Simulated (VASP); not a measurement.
# Ti3In (P1) in VASP: notebook, part 2 of 2

VASP 6.6.1. Earlier steps stand in the parts before.

## Step 4: Single point, PBEsol+D3(BJ)

This run uses another cell than the first one, of 18.61 Å³/atom, 1.005 times its volume.

INCAR

```
PREC = Accurate
ENCUT = 520
EDIFF = 1E-7
ISMEAR = 1
SIGMA = 0.05
LREAL = False
LASPH = True
NELM = 60
ALGO = Normal
ISIF = 2
LWAVE = False
LCHARG = False
GGA = PS
IVDW = 12
NBANDS = 32
```

KPOINTS

```
regular mesh
0
Gamma
  4 4 4
```

POSCAR

```
Ti3In
1.0
    4.2589300000     -0.0012600000     -0.0297600000
   -0.0012600000      4.1926400000      0.0355500000
   -0.0297600000      0.0355500000      4.1701000000
Ti In
3 1
Direct
    0.0014400000      0.5081300000      0.4994300000
    0.4983202255      0.9957841218      0.5015418677
    0.4984200000      0.5006100000      0.0021200000
    0.9989900000      0.9968900000      0.0048600000
```

Potentials or basis: VASP PAW PBE potentials, release 64 (Ti_sv, In_d).

Started as:

```sh
> cat potpaw_PBE.64/Ti_sv/POTCAR potpaw_PBE.64/In_d/POTCAR > POTCAR
> mpirun -np 1 vasp_std > vasp.out
```

OUTCAR:

```text
PREC = Accurate
   ENCUT = 520
   EDIFF = 1E-7
   ISMEAR = 1
   LREAL = False
   LASPH = True
   NELM = 60
   ISIF = 2
   GGA = PS
   IVDW = 12
 IVDW          = 12

 ion  position               nearest neighbor table
   1  0.001  0.508  0.499-   4 2.88   4 2.96   4 2.98   4 3.00
   2  0.498  0.996  0.502-   3 2.92   4 2.95   4 2.97   4 2.99   4 3.01
   3  0.498  0.501  0.002-   2 2.92   4 2.98   4 2.98   4 3.00   4 3.00
   4  0.999  0.997  0.005-   1 2.88   2 2.95   1 2.96   2 2.97   3 2.98   3 2.98   1 2.98   2 2.99
                             3 3.00   1 3.00   3 3.00   2 3.01

  LATTYP: Found a triclinic cell.
 ALAT       =     4.2590341616
 B/A-ratio  =     1.4037184609
 C/A-ratio  =     1.7122372107
 COS(alpha) =     0.0002672327
 COS(beta)  =     0.5755763368
 COS(gamma) =     0.7128533367

  Lattice vectors:

 A1 = (  -4.2589300000,   0.0012600000,   0.0297600000)
 A2 = (  -4.2601900000,   4.1939000000,   0.0653100000)
 A3 = (  -4.2279100000,  -4.2269300000,  -4.1758900000)

Analysis of symmetry for initial positions (statically):
=====================================================================
 Subroutine PRICEL returns:
 Original cell was already a primitive cell.

 Routine SETGRP: Setting up the symmetry group for a
 triclinic supercell.

 Subroutine GETGRP returns: Found  1 space group operations
 (whereof  1 operations were pure point group operations)
 out of a pool of  2 trial point group operations.

The static configuration has the point symmetry C_1 .

Analysis of symmetry for dynamics (positions and initial velocities):
=====================================================================
 Subroutine PRICEL returns:
 Original cell was already a primitive cell.

 Routine SETGRP: Setting up the symmetry group for a
 triclinic supercell.

 Subroutine GETGRP returns: Found  1 space group operations
 (whereof  1 operations were pure point group operations)
 out of a pool of  2 trial point group operations.

The dynamic configuration has the point symmetry C_1 .

 Subroutine INISYM returns: Found  1 space group operations
 (whereof  1 operations are pure point group operations),
 and found     1 'primitive' translations

----------------------------------------------------------------------------------------

                                     Primitive cell

  volume of cell :      74.4529

  direct lattice vectors                    reciprocal lattice vectors
     4.258930000 -0.001260000 -0.029760000     0.234812483  0.000056363  0.001675263
    -0.001260000  4.192640000  0.035550000     0.000056363  0.238530460 -0.002033064
    -0.029760000  0.035550000  4.170100000     0.001675263 -0.002033064  0.239831690

  length of vectors
     4.259034162  4.192790903  4.170357715     0.234818465  0.238539130  0.239846158

  position of ions in fractional coordinates (direct lattice)
     0.001440000  0.508130000  0.499430000
     0.498320226  0.995784122  0.501541868
     0.498420000  0.500610000  0.002120000
     0.998990000  0.996890000  0.004860000

  ion indices of the primitive-cell ions
   primitive index   ion index
                 1           1
                 2           2
                 3           3
                 4           4

[... 24 lines left out ...]
 Found     36 irreducible k-points:

 Following reciprocal coordinates:
            Coordinates               Weight
  0.000000  0.000000  0.000000      1.000000
  0.250000  0.000000 -0.000000      2.000000
  0.500000  0.000000 -0.000000      1.000000
  0.000000  0.250000  0.000000      2.000000
  0.250000  0.250000 -0.000000      2.000000
  0.500000  0.250000 -0.000000      2.000000
[... 16 lines left out ...]
  0.000000 -0.250000  0.250000      2.000000
  0.250000 -0.250000  0.250000      2.000000
 [... further k-points ...]
   k-points           NKPTS =     36   k-points in BZ     NKDIM =     36   number of bands    NBANDS=     32
   number of dos      NEDOS =    301   number of ions     NIONS =      4
   total plane-waves  NPLWV =  32768
   dimension x,y,z NGX =    32 NGY =   32 NGZ =   32
   dimension x,y,z NGXF=    64 NGYF=   64 NGZF=   64
   ions per type =               3   1
   NGX,Y,Z   is equivalent  to a cutoff of  12.49, 12.69, 12.76 a.u.
   NGXF,Y,Z  is equivalent  to a cutoff of  24.98, 25.38, 25.51 a.u.
 SYSTEM =  unknown system
   PREC   = accura    normal or accurate (medium, high low for compatibility)
   ISTART =      0    job   : 0-new  1-cont  2-samecut
   ICHARG =      2    charge: 1-file 2-atom 10-const
   ISPIN  =      1    spin polarized calculation?
   LNONCOLLINEAR =      F non collinear calculations
   LSORBIT =      F    spin-orbit coupling
   LASPH  =      T    aspherical Exc in radial PAW
   ENCUT  =  520.0 eV  38.22 Ry    6.18 a.u.   7.92  7.80  7.75*2*pi/ulx,y,z
   NELM   =     60;   NELMIN=  2; NELMDL= -5     # of ELM steps
   EDIFF  = 0.1E-06   stopping-criterion for ELM
   LREAL  =      F    real-space projection
   EDIFFG = 0.1E-05   stopping-criterion for IOM
   NSW    =      0    number of steps for IOM
   IBRION =     -1    ionic relax: 0-MD 1-quasi-New 2-CG
   NFREE  =      0    steps in history (QN), initial steepest desc. (CG)
   ISIF   =      2    stress and relaxation
   ISYM   =      2    0-nonsym 1-usesym 2-fastsym
   POTIM  = 0.5000    time-step for ionic-motion
   TEBEG  =    0.0;   TEEND  =   0.0 temperature during run
   PSTRESS=    0.0 pullay stress
   NELECT =      49.0000    total number of electrons
   NUPDOWN=      -1.0000    fix difference up-down
   EMIN   =  10.00;   EMAX   =-10.00  energy-range for DOS
   EFERMI =   0.00;   METHOD = LEGACY
   ISMEAR =     1;   SIGMA  =   0.05  broadening in eV -4-tet -1-fermi 0-gaus
   EFERMI_NEDOS =   21; number of points for ismear=-14 and -15
   IALGO  =     38    algorithm
   IMIX   =      4    mixing-type and parameters
     AMIX     =   0.40;   BMIX     =  1.00
     AMIX_MAG =   1.60;   BMIX_MAG =  1.00
  volume/ion in A,a.u.               =      18.61       125.61
  Fermi-wavevector in a.u.,A,eV,Ry     =   1.424010  2.690989 27.589954  2.027804
  Thomas-Fermi vector in A             =   2.544547
   LORBIT       =      0    0 simple, 1 ext, 2 COOP (PROOUT), +10 PAW based schemes
   GGA     = PS    functional components
   LHFCALC =     F    Hartree Fock is set to
   AEXX    =    0.0000 exact exchange contribution
   IVDW    =    12    specifies the selected vdW correction
   LEPSILON=     F    determine dielectric tensor
   LRPA    =     F    only Hartree local field effects (RPA)
 non-spin polarized calculation
 Methfessel and Paxton  Order N= 1 SIGMA  =   0.05
  energy-cutoff  :      520.00
  volume of cell :       74.45
 maximum number of plane-waves:      2022
   NGX = 15   NGY = 15   NGZ = 15

 number of electron      49.0000002 magnetization

 Free energy of the ion-electron system (eV)
  ---------------------------------------------------
  ext. energy  EPLUGINS =         0.00000000
  ---------------------------------------------------
  free energy    TOTEN  =       -28.47155219 eV

  energy without entropy =      -28.46793110  energy(sigma->0) =      -28.47034516

 E-fermi :   8.3020     XC(G=0): -11.5060

 val. band max:        8.2977402309   @ k =   0.2500  -0.0000   0.5000
 cond. band min:       8.3052099423   @ k =   0.5000  -0.2500   0.2500
 fundamental gap:      0.0074697114
 Fermi energy:         8.3019954390

 k-point     1 :       0.0000    0.0000    0.0000
  band No.  band energies     occupation
      1     -48.2044      2.00000
      2     -48.1158      2.00000
      3     -48.1037      2.00000
      4     -24.6999      2.00000
      5     -24.6943      2.00000
      6     -24.6907      2.00000
[... 829 lines left out ...]
     31      10.4545      0.00000
     32      10.4888      0.00000

 [... further k-points ...]

------------------------ aborting loop because EDIFF is reached ----------------------------------------

 Edisp (eV)   -2.17966

 E8    (eV) :    -1.5383

  FORCE on cell =-STRESS in cart. coord.  units (eV):
  Direction    XX          YY          ZZ          XY          YZ          ZX
  --------------------------------------------------------------------------------------
  -------------------------------------------------------------------------------------
  Total      -5.81248    -5.33610    -5.20998     0.04450    -0.47734     0.37604
  in kB    -125.08081  -114.82942  -112.11530     0.95760   -10.27211     8.09224
  external pressure =     -117.34 kB  Pullay stress =        0.00 kB

 VOLUME and BASIS-vectors are now :
 -----------------------------------------------------------------------------
  energy-cutoff  :      520.00
  volume of cell :       74.45
      direct lattice vectors                 reciprocal lattice vectors
     4.258930000 -0.001260000 -0.029760000     0.234812483  0.000056363  0.001675263
    -0.001260000  4.192640000  0.035550000     0.000056363  0.238530460 -0.002033064
    -0.029760000  0.035550000  4.170100000     0.001675263 -0.002033064  0.239831690

 POSITION                                       TOTAL-FORCE (eV/Angst)
 -----------------------------------------------------------------------------------
     -0.00937      2.14816      2.10069        -0.043898     -0.305191      0.133665
      2.10613      4.19217      2.11205         0.030407      0.100380      0.023447
      2.12204      2.09832      0.01180         0.023590     -0.009034     -0.006134
      4.25323      4.17851      0.02598        -0.010099      0.213845     -0.150978
 -----------------------------------------------------------------------------------
    total drift:                                0.000174      0.000131     -0.000013

  FREE ENERGIE OF THE ION-ELECTRON SYSTEM (eV)
  ---------------------------------------------------
  free  energy   TOTEN  =       -30.6512155081 eV

  energy  without entropy=      -30.6475944188  energy(sigma->0) =      -30.65000848
```

Run time: 2 min. Hardware: 1 thread of AMD EPYC 9R45 (Zen 5), shared host; peak memory 0.19 GiB.

Results:

- Free energy: -30.6512 eV
- Pressure: -11.7 GPa
- Largest force: 0.336 eV/Å
- Dispersion energy per atom: -0.545 eV

Forces on the atoms (eV/Å):
```
Ti  -0.044 -0.305  0.134
Ti   0.030  0.100  0.023
Ti   0.024 -0.009 -0.006
In  -0.010  0.214 -0.151
```

Levels at points of the mesh, in eV from the Fermi level:
```tsv
k point	band 20	band 21	band 22	band 23	band 24	band 25	band 26	band 27	band 28	band 29
(0.00, 0.00, 0.00)	-1.25	-1.18	-0.81	-0.78	-0.75	0.60	0.84	0.93	1.66	1.72
(0.50, 0.00, 0.00)	-1.61	-1.20	-1.13	-0.50	-0.04	0.56	0.61	0.77	1.20	1.54
(0.00, 0.50, 0.00)	-1.58	-1.29	-1.14	-0.47	-0.05	0.52	0.60	0.87	1.20	1.65
(0.50, 0.50, 0.00)	-3.29	-1.44	-1.34	-0.24	-0.10	-0.10	0.77	0.79	1.45	1.53
(0.00, 0.00, 0.50)	-1.57	-1.29	-1.18	-0.45	-0.04	0.52	0.57	0.92	1.20	1.64
(0.50, 0.00, 0.50)	-3.24	-1.42	-1.37	-0.26	-0.14	-0.07	0.75	0.79	1.45	1.50
(0.00, 0.50, 0.50)	-3.19	-1.45	-1.37	-0.34	-0.16	-0.08	0.71	0.73	1.49	1.52
(0.50, 0.50, 0.50)	-1.61	-1.57	-1.44	-1.35	-1.30	0.57	0.62	0.68	0.76	1.68
```

Caveat: the k points lie up to 0.38 Å⁻¹ apart; three body term missing; the PAW data sets were made with another functional, which shifts forces and pressure a little; spin-orbit coupling is left out, which moves the levels of the heavy elements; pairwise dispersion overbinds metals, which lowers pressure and volume.

## Step 5: Single point, PBEsol+D3(BJ)

This run uses another cell than the first one, of 18.61 Å³/atom, 1.005 times its volume.

INCAR

```
ALGO = Normal
EDIFF = 1E-7
ENCUT = 520
GGA = PS
ISIF = 2
ISMEAR = 1
IVDW = 12
LASPH = T
LCHARG = F
LREAL = F
LWAVE = F
NBANDS = 32
NELM = 60
PREC = Accurate
SIGMA = 0.05
```

KPOINTS

```
k-points
0
Gamma
  4 4 4
```

POSCAR: that of step 4 with these lines changed.

```diff
@@ -9,3 +9,3 @@
     0.0014400000      0.5081300000      0.4994300000
-    0.4983202255      0.9957841218      0.5015418677
+    0.4983197745      0.9938758782      0.5015581323
     0.4984200000      0.5006100000      0.0021200000
```

Started as:

```sh
> cat potpaw_PBE.64/Ti_sv/POTCAR potpaw_PBE.64/In_d/POTCAR > POTCAR
> mpirun -np 1 vasp_std > vasp.out
```

It took 2 min on 1 thread of AMD EPYC 9R45 (Zen 5), shared host; peak memory 0.19 GiB.

Results (log left out):

```yaml
Free_energy: -30.6503 eV
Pressure: -11.7 GPa
Largest_force: 0.344 eV/Å
Dispersion_energy_per_atom: -0.545 eV
```

Forces on the atoms (eV/Å):
```
Ti  -0.043 -0.314  0.134
Ti   0.029  0.127  0.022
Ti   0.023 -0.020 -0.004
In  -0.010  0.207 -0.151
```

Stress tensor (GPa, compression positive):
```
-12.48   0.10   0.81
  0.10 -11.47  -1.03
  0.81  -1.03 -11.22
```

Levels at points of the mesh, in eV from the Fermi level:
| k point | band 22 | band 23 | band 24 | band 25 | band 26 | band 27 |
| --- | --- | --- | --- | --- | --- | --- |
| (0.00, 0.00, 0.00) | -0.81 | -0.78 | -0.75 | 0.60 | 0.83 | 0.93 |
| (0.50, 0.00, 0.00) | -1.13 | -0.50 | -0.04 | 0.56 | 0.61 | 0.78 |
| (0.00, 0.50, 0.00) | -1.14 | -0.47 | -0.05 | 0.52 | 0.60 | 0.86 |
| (0.50, 0.50, 0.00) | -1.34 | -0.24 | -0.10 | -0.10 | 0.77 | 0.79 |
| (0.00, 0.00, 0.50) | -1.18 | -0.45 | -0.04 | 0.52 | 0.57 | 0.92 |
| (0.50, 0.00, 0.50) | -1.37 | -0.26 | -0.15 | -0.07 | 0.75 | 0.79 |
| (0.00, 0.50, 0.50) | -1.37 | -0.34 | -0.16 | -0.08 | 0.71 | 0.73 |
| (0.50, 0.50, 0.50) | -1.44 | -1.35 | -1.30 | 0.57 | 0.62 | 0.68 |

Caveat: the k points lie up to 0.38 Å⁻¹ apart; three body term missing; the PAW data sets were made with another functional, which shifts forces and pressure a little; spin-orbit coupling is left out, which moves the levels of the heavy elements; pairwise dispersion overbinds metals, which lowers pressure and volume.

## Step 6: Single point, PBEsol+D3(BJ)

This run uses another cell than the first one, of 18.61 Å³/atom, 1.005 times its volume.

INCAR

```
  ALGO = Normal
  EDIFF = 1E-7
  ENCUT = 520
  GGA = PS
  ISIF = 2
  ISMEAR = 1
  IVDW = 12
  LASPH = T
  LCHARG = F
  LREAL = F
  LWAVE = F
  NBANDS = 32
  NELM = 100
  PREC = Accurate
  SIGMA = 0.05
```

KPOINTS is that of step 5.

POSCAR: that of step 5 with these lines changed.

```diff
@@ -9,3 +9,3 @@
     0.0014400000      0.5081300000      0.4994300000
-    0.4983197745      0.9938758782      0.5015581323
+    0.4983209018      0.9986464874      0.5015174710
     0.4984200000      0.5006100000      0.0021200000
```

Potentials or basis: VASP PAW PBE potentials, release 64 (Ti_sv, In_d).

Started as:

```sh
> cat potpaw_PBE.64/Ti_sv/POTCAR potpaw_PBE.64/In_d/POTCAR > POTCAR
> mpirun -np 1 vasp_std > vasp.out
```

Run time: 2 min. Hardware: 1 thread of AMD EPYC 9R45 (Zen 5), shared host; peak memory 0.18 GiB.

The run converged. Its results:

```
Free energy                : -30.6522 eV
Pressure                   : -11.7 GPa
Largest force              : 0.323 eV/Å
Dispersion energy per atom : -0.545 eV
```

Forces on the atoms (eV/Å):
```
Ti  -0.045 -0.291  0.133
Ti   0.032  0.059  0.026
Ti   0.024  0.008 -0.009
In  -0.010  0.224 -0.150
```

Stress tensor (GPa, compression positive):
```
-12.54   0.09   0.81
  0.09 -11.50  -1.02
  0.81  -1.02 -11.20
```

Levels at points of the mesh, in eV from the Fermi level:
```csv
k point,band 22,band 23,band 24,band 25,band 26,band 27
"(0.00, 0.00, 0.00)",-0.81,-0.78,-0.75,0.60,0.84,0.93
"(0.50, 0.00, 0.00)",-1.13,-0.50,-0.05,0.57,0.61,0.77
"(0.00, 0.50, 0.00)",-1.14,-0.46,-0.05,0.52,0.60,0.87
"(0.50, 0.50, 0.00)",-1.34,-0.24,-0.10,-0.10,0.77,0.79
"(0.00, 0.00, 0.50)",-1.18,-0.45,-0.04,0.52,0.57,0.91
"(0.50, 0.00, 0.50)",-1.37,-0.26,-0.14,-0.07,0.75,0.78
"(0.00, 0.50, 0.50)",-1.37,-0.34,-0.16,-0.08,0.71,0.73
"(0.50, 0.50, 0.50)",-1.44,-1.35,-1.30,0.57,0.62,0.68
```

Caveat: the k points lie up to 0.38 Å⁻¹ apart; three body term missing; the PAW data sets were made with another functional, which shifts forces and pressure a little; spin-orbit coupling is left out, which moves the levels of the heavy elements; pairwise dispersion overbinds metals, which lowers pressure and volume.
